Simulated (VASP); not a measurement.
# Mo3Pt (Pm-3m) in VASP: a series of runs, part 2 of 3

VASP 6.6.1.

### 3 Single point, PBEsol

This run uses another cell than the first one, of 15.69 Å³/atom, 1.020 times its volume.

Contents of INCAR:

```
ALGO     = Normal         # electronic algorithm
EDIFF    = 1E-6           # SCF threshold, eV
ENCUT    = 520            # plane-wave cutoff, eV
GGA      = PS             # functional
ISIF     = 2              # what is computed and relaxed
ISMEAR   = -1             # smearing method
LASPH    = T              # aspherical terms in the spheres
LCHARG   = F              # write CHGCAR
LREAL    = F              # projectors in reciprocal space
LWAVE    = F              # write WAVECAR
NBANDS   = 34             # bands
NELM     = 100            # most SCF steps
PREC     = Accurate       # precision mode
SIGMA    = 0.1            # smearing width, eV
```

Contents of KPOINTS:

```
k-points
0
Gamma
  6 6 6
```

Contents of POSCAR:

```
Mo3Pt
1.0
    3.9739840000      0.0000000000      0.0000000000
    0.0000000000      3.9739840000      0.0000000000
    0.0000000000      0.0000000000      3.9739840000
Mo Pt
3 1
Direct
    0.0000000000      0.5000000000      0.5000000000
    0.5000000000      0.0000000000      0.5000000000
    0.5000000000      0.5000000000      0.0000000000
    0.0000000000      0.0000000000      0.0000000000
```

Potentials or basis: VASP PAW PBE potentials, release 64 (Mo_sv, Pt).

Started as:

```
> cat potpaw_PBE.64/Mo_sv/POTCAR potpaw_PBE.64/Pt/POTCAR > POTCAR
> mpirun -np 1 vasp_std > vasp.out
```

OUTCAR:

```text
EDIFF = 1E-6
   ENCUT = 520
   GGA = PS
   ISIF = 2
   ISMEAR = -1
   LASPH = T
   LREAL = F
   NELM = 100
   PREC = Accurate

 ion  position               nearest neighbor table
   1  0.000  0.500  0.500-   2 2.81   3 2.81   4 2.81   3 2.81   4 2.81   2 2.81   4 2.81   4 2.81
                             2 2.81   3 2.81   3 2.81   2 2.81
   2  0.500  0.000  0.500-   1 2.81   3 2.81   4 2.81   3 2.81   4 2.81   1 2.81   3 2.81   3 2.81
                             1 2.81   4 2.81   4 2.81   1 2.81
   3  0.500  0.500  0.000-   1 2.81   2 2.81   4 2.81   1 2.81   2 2.81   2 2.81   4 2.81   2 2.81
                             1 2.81   4 2.81   1 2.81   4 2.81
   4  0.000  0.000  0.000-   1 2.81   2 2.81   3 2.81   1 2.81   2 2.81   1 2.81   3 2.81   1 2.81
                             2 2.81   3 2.81   2 2.81   3 2.81

  LATTYP: Found a simple cubic cell.
 ALAT       =     3.9739840000

  Lattice vectors:

 A1 = (   3.9739840000,   0.0000000000,   0.0000000000)
 A2 = (   0.0000000000,   3.9739840000,   0.0000000000)
 A3 = (   0.0000000000,   0.0000000000,   3.9739840000)

Analysis of symmetry for initial positions (statically):
=====================================================================
 Subroutine PRICEL returns:
 Original cell was already a primitive cell.

 Routine SETGRP: Setting up the symmetry group for a
 simple cubic supercell.

 Subroutine GETGRP returns: Found 48 space group operations
 (whereof 48 operations were pure point group operations)
 out of a pool of 48 trial point group operations.

The static configuration has the point symmetry O_h .

Analysis of symmetry for dynamics (positions and initial velocities):
=====================================================================
 Subroutine PRICEL returns:
 Original cell was already a primitive cell.

 Routine SETGRP: Setting up the symmetry group for a
 simple cubic supercell.

 Subroutine GETGRP returns: Found 48 space group operations
 (whereof 48 operations were pure point group operations)
 out of a pool of 48 trial point group operations.

The dynamic configuration has the point symmetry O_h .

 Subroutine INISYM returns: Found 48 space group operations
 (whereof 48 operations are pure point group operations),
 and found     1 'primitive' translations

----------------------------------------------------------------------------------------

                                     Primitive cell

  volume of cell :      62.7593

  direct lattice vectors                    reciprocal lattice vectors
     3.973984000  0.000000000  0.000000000     0.251636645  0.000000000  0.000000000
     0.000000000  3.973984000  0.000000000     0.000000000  0.251636645  0.000000000
     0.000000000  0.000000000  3.973984000     0.000000000  0.000000000  0.251636645

  length of vectors
     3.973984000  3.973984000  3.973984000     0.251636645  0.251636645  0.251636645

  position of ions in fractional coordinates (direct lattice)
     0.000000000  0.500000000  0.500000000
     0.500000000  0.000000000  0.500000000
     0.500000000  0.500000000  0.000000000
     0.000000000  0.000000000  0.000000000

  ion indices of the primitive-cell ions
   primitive index   ion index
[... 25 lines left out ...]

 Subroutine IBZKPT returns following result:
 ===========================================

 Found     20 irreducible k-points:

 Following reciprocal coordinates:
            Coordinates               Weight
  0.000000  0.000000  0.000000      1.000000
  0.166667  0.000000  0.000000      6.000000
  0.333333  0.000000  0.000000      6.000000
  0.500000  0.000000  0.000000      3.000000
  0.166667  0.166667  0.000000     12.000000
  0.333333  0.166667  0.000000     24.000000
[... 12 lines left out ...]
  0.500000  0.500000  0.333333      6.000000
  0.500000  0.500000  0.500000      1.000000
   k-points           NKPTS =     20   k-points in BZ     NKDIM =     20   number of bands    NBANDS=     34
   number of dos      NEDOS =    301   number of ions     NIONS =      4
   total plane-waves  NPLWV =  27000
   dimension x,y,z NGX =    30 NGY =   30 NGZ =   30
   dimension x,y,z NGXF=    60 NGYF=   60 NGZF=   60
   ions per type =               3   1
   NGX,Y,Z   is equivalent  to a cutoff of  12.55, 12.55, 12.55 a.u.
   NGXF,Y,Z  is equivalent  to a cutoff of  25.10, 25.10, 25.10 a.u.
 SYSTEM =  unknown system
   PREC   = accura    normal or accurate (medium, high low for compatibility)
   ISTART =      0    job   : 0-new  1-cont  2-samecut
   ICHARG =      2    charge: 1-file 2-atom 10-const
   ISPIN  =      1    spin polarized calculation?
   LNONCOLLINEAR =      F non collinear calculations
   LSORBIT =      F    spin-orbit coupling
   LASPH  =      T    aspherical Exc in radial PAW
   ENCUT  =  520.0 eV  38.22 Ry    6.18 a.u.   7.39  7.39  7.39*2*pi/ulx,y,z
   NELM   =    100;   NELMIN=  2; NELMDL= -5     # of ELM steps
   EDIFF  = 0.1E-05   stopping-criterion for ELM
   LREAL  =      F    real-space projection
   EDIFFG = 0.1E-04   stopping-criterion for IOM
   NSW    =      0    number of steps for IOM
   IBRION =     -1    ionic relax: 0-MD 1-quasi-New 2-CG
   NFREE  =      0    steps in history (QN), initial steepest desc. (CG)
   ISIF   =      2    stress and relaxation
   ISYM   =      2    0-nonsym 1-usesym 2-fastsym
   POTIM  = 0.5000    time-step for ionic-motion
   TEBEG  =    0.0;   TEEND  =   0.0 temperature during run
   PSTRESS=    0.0 pullay stress
   NELECT =      52.0000    total number of electrons
   NUPDOWN=      -1.0000    fix difference up-down
   EMIN   =  10.00;   EMAX   =-10.00  energy-range for DOS
   EFERMI =   0.00;   METHOD = LEGACY
   ISMEAR =    -1;   SIGMA  =   0.10  broadening in eV -4-tet -1-fermi 0-gaus
   EFERMI_NEDOS =   21; number of points for ismear=-14 and -15
   IALGO  =     38    algorithm
   IMIX   =      4    mixing-type and parameters
     AMIX     =   0.40;   BMIX     =  1.00
     AMIX_MAG =   1.60;   BMIX_MAG =  1.00
  volume/ion in A,a.u.               =      15.69       105.88
  Fermi-wavevector in a.u.,A,eV,Ry     =   1.537623  2.905686 32.168038  2.364284
  Thomas-Fermi vector in A             =   2.644106
   LORBIT       =      0    0 simple, 1 ext, 2 COOP (PROOUT), +10 PAW based schemes
   GGA     = PS    functional components
   LHFCALC =     F    Hartree Fock is set to
   AEXX    =    0.0000 exact exchange contribution
   IVDW    =     0    specifies the selected vdW correction
   LEPSILON=     F    determine dielectric tensor
   LRPA    =     F    only Hartree local field effects (RPA)
 non-spin polarized calculation
  energy-cutoff  :      520.00
  volume of cell :       62.76
 maximum number of plane-waves:      1743
 NGX is ok and might be reduce to    30
   NGX = 15   NGY = 15   NGZ = 15

 number of electron      52.0000018 magnetization

 Free energy of the ion-electron system (eV)
  ---------------------------------------------------
  ext. energy  EPLUGINS =         0.00000000
  ---------------------------------------------------
  free energy    TOTEN  =       -42.72148219 eV

  energy without entropy =      -42.60527970  energy(sigma->0) =      -42.66338094

 E-fermi :  11.6760     XC(G=0): -13.4798

 val. band max:       11.6464939643   @ k =   0.3333   0.3333   0.1667
 cond. band min:      11.6915733600   @ k =   0.5000   0.0000   0.0000
 fundamental gap:      0.0450793956
 Fermi energy:        11.6759694826

 k-point     1 :       0.0000    0.0000    0.0000
  band No.  band energies     occupation
      1     -49.0780      2.00000
      2     -48.8348      2.00000
      3     -48.8348      2.00000
      4     -23.5243      2.00000
      5     -23.5243      2.00000
      6     -23.5243      2.00000
[... 729 lines left out ...]
     33      14.5171      0.00000
     34      15.6906      0.00000

------------------------ aborting loop because EDIFF is reached ----------------------------------------

  FORCE on cell =-STRESS in cart. coord.  units (eV):
  Direction    XX          YY          ZZ          XY          YZ          ZX
  --------------------------------------------------------------------------------------
  -------------------------------------------------------------------------------------
  Total       -3.7758888     -3.7758888     -3.7758888     -0.0000000     -0.0000000      0.0000000
  in kB      -96.3943177    -96.3943177    -96.3943177     -0.0000000     -0.0000000      0.0000000
  external PRESSURE =     -96.3943177 kB  Pullay stress =       0.0000000 kB

 VOLUME and BASIS-vectors are now :
 -----------------------------------------------------------------------------
  energy-cutoff  :      520.00
  volume of cell :       62.76
      direct lattice vectors                 reciprocal lattice vectors
     3.973984000  0.000000000  0.000000000     0.251636645  0.000000000  0.000000000
     0.000000000  3.973984000  0.000000000     0.000000000  0.251636645  0.000000000
     0.000000000  0.000000000  3.973984000     0.000000000  0.000000000  0.251636645

 POSITION                                       TOTAL-FORCE (eV/Angst)
 -----------------------------------------------------------------------------------
      0.00000      1.98699      1.98699         0.000000      0.000000      0.000000
      1.98699      0.00000      1.98699         0.000000      0.000000      0.000000
      1.98699      1.98699      0.00000         0.000000      0.000000      0.000000
      0.00000      0.00000      0.00000         0.000000      0.000000      0.000000
 -----------------------------------------------------------------------------------
    total drift:                                0.000000      0.000000     -0.000000

  FREE ENERGIE OF THE ION-ELECTRON SYSTEM (eV)
  ---------------------------------------------------
  free  energy   TOTEN  =       -42.7214821888 eV

  energy  without entropy=      -42.6052797005  energy(sigma->0) =      -42.66338094
```

Run time: 66 s. Hardware: 1 thread of Intel Xeon 8259CL, shared host; peak memory 0.19 GiB.

Results:

| Property | Result |
| --- | --- |
| Free energy | -42.7215 eV |
| Pressure | -9.6 GPa |
| Band gap on the k mesh | zero (band 26 reaches 14.47 eV, above the bottom of band 27 at 11.07 eV) |

Caveat: the PAW data sets were made with another functional, which shifts forces and pressure a little; spin-orbit coupling is left out, which moves the levels of the heavy elements.

### 4 Single point, PBEsol

This run uses another cell than the first one, of 16.00 Å³/atom, 1.041 times its volume.

Contents of INCAR:

```
SYSTEM = Mo3Pt
ALGO = Normal ; EDIFF = 1E-6
ENCUT = 520 ; GGA = PS
ISIF = 2 ; ISMEAR = -1
LASPH = .TRUE. ; LCHARG = .TRUE.
LELF = .TRUE. ; LREAL = .FALSE.
LVHAR = .TRUE. ; LWAVE = .FALSE.
NBANDS = 34 ; NELM = 80
PREC = Accurate ; SIGMA = 0.1
```

Contents of KPOINTS:

```
k-points
0
G
  6 6 6
  0 0 0
```

Contents of POSCAR:

```
Mo3Pt
1.0
    4.0003025418      0.0000000000      0.0000000000
    0.0000000000      4.0003025418      0.0000000000
    0.0000000000      0.0000000000      4.0003025418
Mo Pt
3 1
Direct
    0.0000000000      0.5000000000      0.5000000000
    0.5000000000      0.0000000000      0.5000000000
    0.5000000000      0.5000000000      0.0000000000
    0.0000000000      0.0000000000      0.0000000000
```

Started as:

```
> cat potpaw_PBE.64/Mo_sv/POTCAR potpaw_PBE.64/Pt/POTCAR > POTCAR
> mpirun -np 1 vasp_std > vasp.out
```

Run time: 63 s. Hardware: 1 thread of Intel Xeon 8259CL, shared host; peak memory 0.19 GiB.

The run converged. Its results:

| Quantity | Value |
| --- | --- |
| Free energy | -42.6282 eV |
| Pressure | -14.3 GPa |
| Band gap on the k mesh | zero (band 26 reaches 14.07 eV, above the bottom of band 27 at 10.74 eV) |

Levels at points of the mesh, in eV from the Fermi level:
| k point | band 21 | band 22 | band 23 | band 24 | band 25 | band 26 | band 27 | band 28 | band 29 | band 30 |
| --- | --- | --- | --- | --- | --- | --- | --- | --- | --- | --- |
| (0.00, 0.00, 0.00) | -1.73 | -1.73 | 0.27 | 0.27 | 2.70 | 2.70 | 2.70 | 2.99 | 2.99 | 3.22 |
| (0.50, 0.00, 0.00) | -2.69 | -2.16 | -2.16 | -0.10 | 0.01 | 0.01 | 0.63 | 0.96 | 1.07 | 1.07 |
| (0.50, 0.50, 0.00) | -2.44 | -1.95 | -1.92 | -1.89 | -1.89 | 0.35 | 0.35 | 0.48 | 0.48 | 0.49 |
| (0.50, 0.50, 0.50) | -1.95 | -0.98 | -0.98 | -0.98 | 0.72 | 0.72 | 0.72 | 1.54 | 2.43 | 2.43 |

Caveat: the PAW data sets were made with another functional, which shifts forces and pressure a little; spin-orbit coupling is left out, which moves the levels of the heavy elements.

[end of part 2 of 3]
